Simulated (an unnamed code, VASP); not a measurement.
# Cross-check of MgH2 (Pbcn) between VASP and the unnamed code, part 2 of 2

Wanted: the spread between two codes on one cell, functional and k mesh. The cell is taken from a series of runs on this material, whose earlier steps may have relaxed, scaled, displaced or heated it; both programs get it as it stands.

VASP 6.6.1 and the unnamed code.

So far: Starting point; VASP: relaxation of cell and atoms, PBEsol.

### 3. The unnamed code: relaxation of cell and atoms, PBEsol

Level of this step: the unnamed code beside VASP: Kohn-Sham DFT, plane waves, PBEsol (unnamed code).

The unnamed code runs on its PAW soft_1 files.

The same cell, functional and mesh now go to the unnamed code.

File input.yaml:

```yaml
crystal:
  lattice:
    - [4.4790719, 0.0, 0.0]
    - [0.0, 5.3926223, 0.0]
    - [0.0, 0.0, 4.8955038]
  atoms:
    - { symbol: Mg, position: [0.5, 0.83152757, 0.75] }
    - { symbol: Mg, position: [0.0, 0.66847243, 0.25] }
    - { symbol: Mg, position: [0.5, 0.16847243, 0.25] }
    - { symbol: Mg, position: [0.0, 0.33152757, 0.75] }
    - { symbol: H, position: [0.72769253, 0.89106872, 0.41981232] }
    - { symbol: H, position: [0.22769253, 0.60893128, 0.58018768] }
    - { symbol: H, position: [0.77230747, 0.60893128, 0.91981232] }
    - { symbol: H, position: [0.27230747, 0.89106872, 0.08018768] }
    - { symbol: H, position: [0.72769253, 0.10893128, 0.91981232] }
    - { symbol: H, position: [0.22769253, 0.39106872, 0.08018768] }
    - { symbol: H, position: [0.77230747, 0.39106872, 0.41981232] }
    - { symbol: H, position: [0.27230747, 0.10893128, 0.58018768] }
basis:
  ecutwfc: 420
  xc_grid: 2
hamiltonian:
  xc: pbesol
  pseudopotentials: { kind: paw, paw: { folder: soft_1 }, xc_functional: pbe }
kpoints:
  mp_grid: { grid: [6, 5, 6] }
scf:
  occupations: { method: fixed }
  max_iter: 100
relax:
  f_tol: 0.005
  max_steps: 60
  cell: {}
output:
  forces: true
  stress: true
checkpoint:
  write: "../cell.run"
  compress: false
  write_wavefunctions: false
  write_every: 100000
```

Launch:

```sh
> dft run input.yaml --threads 4 --pin off --max-ram 15073MiB --backend cpu --events-out ev --progress --plain --runs-dir out
```

Numbers of over 12 decimals in the logs are rounded to 6 here.

Output:

```text
Engine: dft, aarch64-unknown-linux-gnu
Pseudopotentials: kind: paw
Pseudopotential: Mg, paw, valence charge 10, recommended cutoff 420 eV (normal), soft_1/Mg.paw
Pseudopotential: H, paw, valence charge 1, recommended cutoff 420 eV (normal), soft_1/H.paw
Functional definition: PBEsol
  exchange = pbesol_x
  correlation = pbesol_c
Crystal: 12 atoms, lattice volume = 118.246 Å³
Basis set: ecut = 420 eV, 2297 PW (Γ), exchange–correlation on 60×80×72 points (8 copies of the dense FFT grid, shifted against one another)
Bands: 36, of which v1, the nominal top of the filled ones, is band 24 counted from 1 (23 counted from 0)
Symmetry: 8 space group operations
Space group: Pbcn (ITA 60), of the structure as read, at distance tolerance 4.9e-5 Å
k-points: 48 of 180
Non-local potential: Mg, projectors of the file, l = 0: 3, l = 1: 2, l = 2: 1
Non-local potential: H, projectors of the file, l = 0: 2, l = 1: 1
PAW form: soft (Blöchl's): semilocal exchange-correlation on the pseudo side does not see the compensation charge
PAW frozen core: Mg, regenerated for the run's functional, and the local potential with it (the file was generated under x = pbe(κ = 0.804, μ = 0.219515), c = pbe(β = 0.066725))
PAW one-centre angular grid: Mg, 110 points (default); XC on 64 Gauss nodes
PAW one-centre angular grid: H, 110 points (default); XC on 64 Gauss nodes
Initial density: superposition of atomic densities (chi_scale 0.1, normalization cell, long waves kept (reshape's long-wave potential 0.00 eV rms))
Initial wavefunctions: pseudopotential atomic-orbital guess
Functional: x = pbesol(κ = 0.804, μ = 0.123457), c = pbesol(β = 0.046)
SCF iter   1: F=—  HF=-7777.551713 eV  |F-HF|=—  |Δ(HF+E_count)|=         —  Δρ=7.38e-2  dr2=5.69e0  ethr=3.10e-3  ⟨swp⟩=5.0  Hψ=6090  notcnv=0  defer=456
preconditioner: auto → Resta (q_TF=auto, 2.348 Å⁻¹)  ε∞=2.7  [insulator: Δε(μ)=4.276 eV  Ē_g=10.515 eV  n_scr=28 (ndim 8)  ℏωp=13.7 eV  f_vac=0.000  ε∞_Penn≈2.7]
SCF iter   2: F=—  HF=-7776.038649 eV  |F-HF|=—  |Δ(HF+E_count)|=    1.51e0  Δρ=3.46e-2  dr2=1.38e0  ethr=3.10e-3  ⟨swp⟩=2.0  Hψ=2554  notcnv=0  defer=436
SCF iter   3: F=—  HF=-7775.598629 eV  |F-HF|=—  |Δ(HF+E_count)|=   4.40e-1  Δρ=3.70e-3  dr2=7.00e-3  ethr=2.88e-3  ⟨swp⟩=2.0  Hψ=1971  notcnv=0  defer=297
automatic band count: iteration 3 solves 33 bands in place of 36: the levels show a gap, and the empty bands left out lie too high to hold charge; the band table lists the bands solved (type scf.n_extra_bands for more)
SCF iter   4: F=—  HF=-7775.604479 eV  |F-HF|=—  |Δ(HF+E_count)|=   5.85e-3  Δρ=4.66e-4  dr2=1.66e-4  ethr=1.46e-5  ⟨swp⟩=2.0  Hψ=1963  notcnv=0  defer=330
SCF iter   5: F=—  HF=-7775.604610 eV  |F-HF|=—  |Δ(HF+E_count)|=   1.31e-4  Δρ=7.26e-5  dr2=6.11e-6  ethr=3.45e-7  ⟨swp⟩=2.0  Hψ=2604  notcnv=0  defer=329
SCF iter   6: F=—  HF=-7775.604634 eV  |F-HF|=—  |Δ(HF+E_count)|=   2.43e-5  Δρ=1.88e-5  dr2=5.05e-7  ethr=1.27e-8  ⟨swp⟩=3.0  Hψ=2730  notcnv=0  defer=201
SCF iter   7: F=-7775.604634 eV  HF=-7775.604634 eV  |F-HF|=2.23e-9  |Δ(HF+E_count)|=   2.01e-7  Δρ=2.61e-6  dr2=4.51e-9  ethr=2.08e-10  ⟨swp⟩=4.4  Hψ=4614  notcnv=0
SCF 1 converged in 7 iterations: F = -7775.604634 eV  dr2 = 4.51e-9
  greatest PAW one-centre occupation: 1.000 electrons in one spin orbital (limit 2), on the Mg atom at site 3 (counted from 0), in its partial waves of l = 0
relax step   1: F+E_penalty+E_count = -7775.60463406 eV  Δ(F+E_penalty+E_count) = +0.000e0 eV  max|allowed force component| = 2.506e-2 eV/Å  Δτ_max = 0.0000 Å  P = +0.113 GPa  Ω = 118.246 Å³  (7 SCF iters, dr2 threshold 1.00e-7 eV, accepted)
[...]
relax step   2: F+E_penalty+E_count = -7775.60630757 eV  Δ(F+E_penalty+E_count) = -1.674e-3 eV  max|allowed force component| = 1.383e-2 eV/Å  Δτ_max = 0.0259 Å  P = -0.016 GPa  Ω = 118.043 Å³  energy of the carried Pulay correction = +1.154e-4 eV  (5 SCF iters, dr2 threshold 6.86e-8 eV, accepted)
[...]
relax step   3: F+E_penalty+E_count = -7775.60661145 eV  Δ(F+E_penalty+E_count) = -3.039e-4 eV  max|allowed force component| = 2.867e-3 eV/Å  Δτ_max = 0.0068 Å  P = -0.001 GPa  Ω = 118.147 Å³  energy of the carried Pulay correction = +5.638e-5 eV  (5 SCF iters, dr2 threshold 1.49e-8 eV, accepted)
[...]
relax step   4: F+E_penalty+E_count = -7775.60655828 eV  Δ(F+E_penalty+E_count) = +5.317e-5 eV  max|allowed force component| = 2.872e-3 eV/Å  Δτ_max = 0.0000 Å  P = -0.001 GPa  Ω = 118.147 Å³  stress off target by 3.04e-2 GPa  SCF on the basis re-selected at this cell (its energy is not comparable with the rows above)  (3 SCF iters)
basis re-selected at this cell: Δ(F+E_penalty+E_count) = +5.317e-5 eV, ΔP = -0.000 GPa vs the last step (what re-selecting the basis moved, of the pressure what is left beyond the Pulay correction that the steps carried, after the strain that the cell walked since its last selection, with what the two solves' SCF thresholds leave and, on support functions, any second-order correction that the steps lacked; it is no m [...]
SCF converged after 3 iterations
Free energy (F): -7775.606558 eV
Harris-Foulkes:  -7775.606558 eV  (|F-HF|=7.64e-11)
Internal energy: -7775.606558 eV  (E = F + TS)
E sigma→0 (E₀):  -7775.606558 eV
Fermi energy:    2.297459 eV
--- Per-component energies (eV) ---
  E_band       = -1485.320945
  E_kinetic    = 390.170674
  E_local      = -7180.717216  (includes V_loc(G=0)·N_el)
  E_nonlocal   = 785.149145
  E_hartree    = 2462.148066
  E_xc         = -176.904773
  E_vxc        = -229.905193  (∫ρ·V_xc dr)
  E_paw        = -1163.387229  (= ΣΔE_a)
  E_vpaw       = -174.305465  (= ΣTr[D̂ρ^β])
  E_aug_tail   = -0.009086  (compensation charges beyond the density's cutoff)
  E_ewald      = -2892.291589
  E_core_change = 0.235449  (= ΣΔE_core)
  E_smearing   = -0.000000  (= −TS)
  E_closure    = 0.000000  (closes the sum)
  Σ components = -7775.606558   (vs F -7775.606558, Δ=0.00e0)
--- Forces (eV/Å), atoms counted from 1 ---
  atom   1  Mg     0.00000000    -0.00103993    -0.00000000
  atom   2  Mg    -0.00000000     0.00103993    -0.00000000
  atom   3  Mg     0.00000000     0.00103993     0.00000000
  atom   4  Mg     0.00000000    -0.00103993     0.00000000
  atom   5  H     -0.00287173     0.00104783     0.00008347
  atom   6  H     -0.00287173    -0.00104783    -0.00008347
  atom   7  H      0.00287173    -0.00104783     0.00008347
  atom   8  H      0.00287173     0.00104783    -0.00008347
  atom   9  H     -0.00287173    -0.00104783     0.00008347
  atom  10  H     -0.00287173     0.00104783    -0.00008347
  atom  11  H      0.00287173     0.00104783     0.00008347
  atom  12  H      0.00287173    -0.00104783    -0.00008347
  max |Σ_I F_I| component: 8.94e-19 eV/Å
--- Stress (GPa, compression-positive) ---
       -0.030442       0.000000      -0.000000
        0.000000       0.014746      -0.000000
       -0.000000      -0.000000       0.011838
  P = ⅓ Tr σ = -0.0013 GPa (-0.013 kbar)
--- Relaxed structure (3 steps of the walk, 3 accepted, 1 SCFs on fresh bases) ---
  F+E_penalty+E_count = -7775.60655828 eV   max|allowed force component| = 2.872e-3 eV/Å   (the final SCF, on the basis selected at the relaxed cell)
  cell:  # Å, volume = 118.1466 Å³
    - [4.475898, 0, 0]
    - [0, 5.393207, 0]
    - [0, 0, 4.894337]
  atoms:
    - { symbol: Mg, position: [0.5, 0.830459, 0.75] }
    - { symbol: Mg, position: [0, 0.669541, 0.250000] }
    - { symbol: Mg, position: [0.5, 0.169541, 0.250000] }
    - { symbol: Mg, position: [0, 0.330459, 0.75] }
    - { symbol: H, position: [0.730010, 0.893942, 0.421111] }
    - { symbol: H, position: [0.230010, 0.606058, 0.578889] }
    - { symbol: H, position: [0.769990, 0.606058, 0.921111] }
    - { symbol: H, position: [0.269990, 0.893942, 0.078889] }
    - { symbol: H, position: [0.730010, 0.106058, 0.921111] }
    - { symbol: H, position: [0.230010, 0.393942, 0.078889] }
    - { symbol: H, position: [0.769990, 0.393942, 0.421111] }
    - { symbol: H, position: [0.269990, 0.106058, 0.578889] }
```

Run time: 6 s. Hardware: 4 threads of Arm Neoverse V2, shared host; peak memory 0.5 GiB.

### 4. Side by side

Known differences besides the potentials themselves: fixed occupations in the unnamed code, narrow Gaussian smearing in VASP; the data sets hold 48 valence electrons in the unnamed code (on its PAW soft_1 files) and 16 in VASP; the cutoff is 420 eV in the unnamed code and 600 eV in VASP; the unnamed code makes its cores anew for this functional, VASP keeps those of its PBE data sets; the unnamed code adds a Pulay correction to the stress that steers its cell, VASP none. Total energies have different zeros and are not compared.

Compared:

```
                                         quantity  unnamed   VASP  difference
                                      volume (Å³)  118.15  117.81     +0.28 %
edge a after relaxation, in the typed setting (Å)   4.476   4.467     +0.20 %
edge b after relaxation, in the typed setting (Å)   5.393   5.394     -0.01 %
edge c after relaxation, in the typed setting (Å)   4.894   4.890     +0.09 %
```

### 5. What came out

```yaml
difference_in_volume_relaxation_of_cell_and_atoms_pbesol: 0.28 %
```

The difference in volume is 0.28 % (relaxation of cell and atoms, PBEsol), within the 1.2 % picked in this series as the mark of a large difference, as far as the stopping tolerances let one tell. The data sets hold unlike numbers of valence electrons (48 in the unnamed code and 16 in VASP), so part of the differences may come from the potentials. Such differences can come from data sets, numerical settings and the points named under the comparisons, not from the functional's error against experiment.

[Lines on the potential files, build, host, timing and source positions are cut from VASP's logs without a mark.]

[Logs are printed without paths, hosts, clocks, repeated set-up lines and the standing remarks that a program may print on its own settings, such as how far it seeks lower states.]

[Hosts, paths, dates, database ids (printed as entryN), source tags and the programs' standing remarks are cut or masked in the printed files.]

[VASP runs that did not converge can be left out without a line of their own.]
